# Lattice constant of the copper phase in deformed Cu–Cr

**Measurement.** The cubic edge of copper was measured by energy-dispersive synchrotron diffraction with Rietveld refinement on disks of a Cu–Cr composite deformed by high-pressure torsion, in "New insights on the formation of supersaturated solid solutions in the Cu Cr system deformed by high pressure torsion" (2016, arXiv:1611.01354). Two states are used here: the disk centre, where the nominal strain is about zero, and material annealed for 30 minutes at 400 °C after deformation.

| quantity, as the paper describes it | measured | unit | conditions | method | source |
| --- | --- | --- | --- | --- | --- |
| a of fcc Cu phase from 111 and 222 peaks, near disk centre (strain about 0) | 3.6115 | Å | – | energy-dispersive synchrotron diffraction, Rietveld; Cu phase in two-phase Cu-Cr material, nearly undeformed disk centre | this paper |
| a of fcc Cu phase from 111 and 222 peaks after annealing at 400 C | 3.61240 ± 0.00018 | Å | – | energy-dispersive synchrotron diffraction, Rietveld; nanocrystalline Cu phase in two-phase Cu-Cr material, high-pressure torsion … | this paper |

Both values come from the 111 and 222 peaks alone. The 200 peak could not be fitted together with them, possibly because copper deforms anisotropically, so the paper refined two groups of peaks and relies mainly on this one. The other group (200, 220, 311) gives 3.6127 Å at the centre and 3.6146 Å after annealing. The centre is not quite undeformed either: its hardness is 232 ± 45 HV, against about 100 HV for the starting material.

The quoted error reflects the scatter between opposite sides of the disk, not the absolute scale. Line shifts were held below 0.01°; at a diffraction angle of 12°, a shift of that size would change the edge by roughly 0.003 Å. The usual edge of pure copper, recalled to three figures, is 3.61 Å, so the sample is ordinary in this respect.

**Plan.** A lattice constant needs only a relaxation of the cell, and one copper atom suffices. LDA should bind too strongly and give a short edge, PBE a slightly long one and RPBE a longer one still. PBEsol was designed to shorten PBE's lattices. r2SCAN, which also uses the kinetic-energy density, should be more balanced at a higher price. PBE+D3(BJ) tests what an added pairwise attraction does in a metal. One PBE run with a 9×9×9 mesh and a 300 eV cutoff shows the effect of loose settings; all the others use 18×18×18 and 600 eV. An AM05 relaxation did not finish in time and is absent.

**Runs.** The program is VASP 6.6.1. In the PBEsol input, `ISIF = 3` frees the cell, `GGA = PS` selects the functional, and `ISMEAR = 1` with `SIGMA = 0.1` smears the occupations at the Fermi level. The start vectors contain half the cubic edge, 1.8075 Å.

Input:

```
=== INCAR ===
ALGO     = Normal         # electronic algorithm
EDIFF    = 1E-6           # SCF threshold, eV
EDIFFG   = -0.01          # ionic threshold
ENCUT    = 600            # plane-wave cutoff, eV
GGA      = PS             # functional
IBRION   = 2              # ionic algorithm
ISIF     = 3              # what is computed and relaxed
ISMEAR   = 1              # smearing method
LASPH    = T              # aspherical terms in the spheres
LCHARG   = F              # write CHGCAR
LREAL    = F              # projectors in reciprocal space
LWAVE    = F              # write WAVECAR
NELM     = 80             # most SCF steps
NSW      = 90             # ionic steps
PREC     = Accurate       # precision mode
SIGMA    = 0.1            # smearing width, eV
=== KPOINTS ===
k-points
0
Gamma
  18 18 18
=== POSCAR ===
Cu
1.0
    0.0000000000      1.8075000000      1.8075000000
    1.8075000000      0.0000000000      1.8075000000
    1.8075000000      1.8075000000      0.0000000000
Cu
1
Direct
    0.0000000000      0.0000000000      0.0000000000
=== PAW datasets ===
Cu (PBE set)
```

Run as:

```
mpirun -np 1 vasp_std > vasp.out
```

Output ([...] marks what is left out):

```
--- OSZICAR ---
   1 F= -.43007227E+01 E0= -.43007231E+01  d E =-.430072E+01
   2 F= -.43056720E+01 E0= -.43056601E+01  d E =-.494934E-02
   3 F= -.43086934E+01 E0= -.43086762E+01  d E =-.797075E-02
--- OUTCAR ---
The static configuration has the point symmetry O_h .
 Subroutine INISYM returns: Found 48 space group operations
 Found    195 irreducible k-points:
   k-points           NKPTS =    195   k-points in BZ     NKDIM =    195   number of bands    NBANDS=      9
[...]
  in kB        0.2805739      0.2805739      0.2805739      0.0000000      0.0000000     -0.0000000
  external PRESSURE =       0.2805739 kB  Pullay stress =       0.0000000 kB
[...]
 VOLUME and BASIS-vectors are now :
  energy-cutoff  :      600.00
  volume of cell :       11.37
      direct lattice vectors                 reciprocal lattice vectors
     0.000000000  1.784860628  1.784860628    -0.280133918  0.280133918  0.280133918
     1.784860628  0.000000000  1.784860628     0.280133918 -0.280133918  0.280133918
     1.784860628  1.784860628  0.000000000     0.280133918  0.280133918 -0.280133918
[...]
 POSITION                                       TOTAL-FORCE (eV/Angst)
      0.00000      0.00000      0.00000         0.000000      0.000000     -0.000000
[...]
  FREE ENERGIE OF THE ION-ELECTRON SYSTEM (eV)
  free  energy   TOTEN  =        -4.3086934129 eV
  energy  without entropy=       -4.3086416640  energy(sigma->0) =       -4.30867616
[...]
 reached required accuracy - stopping structural energy minimisation
[...]
```

The run used 18 s of wall time (18 s of CPU time) on 1 MPI rank of Intel Xeon 6975P-C (Granite Rapids), shared host; peak memory 0.15 GiB.

The line "reached required accuracy" confirms convergence. The final vectors contain 1.78486 Å, and doubling this gives the tabled 3.570 Å. The energies with and without the entropy term differ by only 0.05 meV, so the smearing is harmless. The "Pullay stress" line merely repeats a pressure set in the input, here zero, and does not test the cutoff.

Because the plane waves are chosen for the starting cell, each relaxation was repeated from the cell it had found. The pressure finally left is at most 0.048 GPa, which for a metal as stiff as copper means less than 0.001 Å.

For LDA the functional and the dataset change together; with the `GGA` line gone, VASP takes the functional from the dataset. All the other levels use the copper dataset made with PBE, so the frozen core is not matched to PBEsol, r2SCAN or RPBE, which adds some uncertainty to their edges.

The input, as changes against the previous one (- removed, + added):

```diff
-INCAR: GGA = PS
-PAW: Cu (PBE set)
+PAW: Cu (LDA set)
```

Run as:

```
mpirun -np 1 vasp_std > vasp.out
```

Printed output ([...] marks what is left out):

```
--- OSZICAR ---
   1 F= -.46741900E+01 E0= -.46742062E+01  d E =-.467419E+01
   2 F= -.46917515E+01 E0= -.46917790E+01  d E =-.175615E-01
   3 F= -.47078321E+01 E0= -.47078152E+01  d E =-.336421E-01
--- OUTCAR ---
The static configuration has the point symmetry O_h .
 Subroutine INISYM returns: Found 48 space group operations
 Found    195 irreducible k-points:
   k-points           NKPTS =    195   k-points in BZ     NKDIM =    195   number of bands    NBANDS=      9
[...]
  in kB       -0.9768363     -0.9768363     -0.9768363     -0.0000000     -0.0000000      0.0000000
  external PRESSURE =      -0.9768363 kB  Pullay stress =       0.0000000 kB
[...]
 VOLUME and BASIS-vectors are now :
  energy-cutoff  :      600.00
  volume of cell :       10.95
      direct lattice vectors                 reciprocal lattice vectors
     0.000000000  1.762399019  1.762399019    -0.283704198  0.283704198  0.283704198
     1.762399019  0.000000000  1.762399019     0.283704198 -0.283704198  0.283704198
     1.762399019  1.762399019 -0.000000000     0.283704198  0.283704198 -0.283704198
[...]
 POSITION                                       TOTAL-FORCE (eV/Angst)
      0.00000      0.00000      0.00000        -0.000000     -0.000000     -0.000000
[...]
  FREE ENERGIE OF THE ION-ELECTRON SYSTEM (eV)
  free  energy   TOTEN  =        -4.7078320988 eV
  energy  without entropy=       -4.7077812670  energy(sigma->0) =       -4.70781515
[...]
 reached required accuracy - stopping structural energy minimisation
[...]
```

Time: 51 s of wall time (50 s of CPU time) on 1 MPI rank of Intel Xeon Platinum 8375C at 2.90GHz (Ice Lake), shared host; peak memory 0.14 GiB.

The edge is again twice the printed component, 3.525 Å. The two relaxations with r2SCAN took 4.9 CPU minutes, against 38 CPU seconds for PBE+D3(BJ) on the same processor type, with 64 and 42 electronic steps. The dearer functional is still a small job for this cell.

**Comparison.** One computed edge per level stands against both measured states, so the two rows are hardly independent tests.

| quantity | level | computed | measured | computed − measured |
| --- | --- | --- | --- | --- |
| Lattice constant a, disk centre; Lattice constant a, annealed 400 °C (Å) | PBE, coarse k mesh, 300 eV | 3.612 | 3.6115; 3.61240 ± 0.00018 | 0.000; −0.001 (0.0 %) |
|  | LDA | 3.525 |  | −0.087 (−2.4 %); −0.088 (−2.4 %) |
|  | PBE | 3.636 |  | +0.024 (+0.7 %); +0.023 (+0.6 %) |
|  | PBE+D3(BJ) | 3.569 |  | −0.043 (−1.2 %); −0.044 (−1.2 %) |
|  | PBEsol | 3.570 |  | −0.042 (−1.2 %); −0.043 (−1.2 %) |
|  | r2SCAN | 3.582 |  | −0.029 (−0.8 %); −0.030 (−0.8 %) |
|  | RPBE | 3.680 |  | +0.069 (+1.9 %); +0.068 (+1.9 %) |

The calculation has static nuclei, whereas the measurement, taken here as made near room temperature, includes zero-point motion and thermal expansion. Together these lengthen a lattice by roughly 0.1 to 0.5 %; for copper the thermal part alone is, from memory, about 0.3 %, so the upper part of that range, 0.3 to 0.5 %, applies. Allowing for this makes PBE roughly 1.0 to 1.2 % too long and r2SCAN roughly 0.3 to 0.5 % too short. PBEsol and PBE+D3(BJ) end roughly 0.7 to 0.9 % short, slightly nearer than PBE. LDA remains about 2 % short, and RPBE becomes 2 % or more too long.

The state of the sample is unlikely to account for these misses. Over all strains and anneals, the 111/222 edge varies only between 3.6091 and 3.6124 Å, and the largest value from the other peaks is 3.6202 Å, still below PBE and above r2SCAN. The traces of chromium found in the copper after annealing are part of that variation. Spin–orbit coupling, absent from these runs, should matter far less in so light a metal.

The dispersion term shortens PBE's edge by 0.067 Å, more than its excess even with the thermal allowance. A likely reason is that pairwise attraction between atoms ignores the screening by conduction electrons.

The loose PBE run matches the centre value within the three decimals tabled for it, yet tighter settings move it up by 0.024 Å. A low cutoff favours small cells when the stress is relaxed, which fits the sign; repeating it at 300 eV with the dense mesh would separate cutoff from mesh.

**Verdict.** With the tight settings, PBE and r2SCAN enclose the measured edge, each within 1 % as tabled. Once the rough thermal allowance is made, r2SCAN is the closest of the tightly set levels, still slightly short. The perfect match of the loose PBE run is a cancellation of errors and says nothing in favour of its settings.
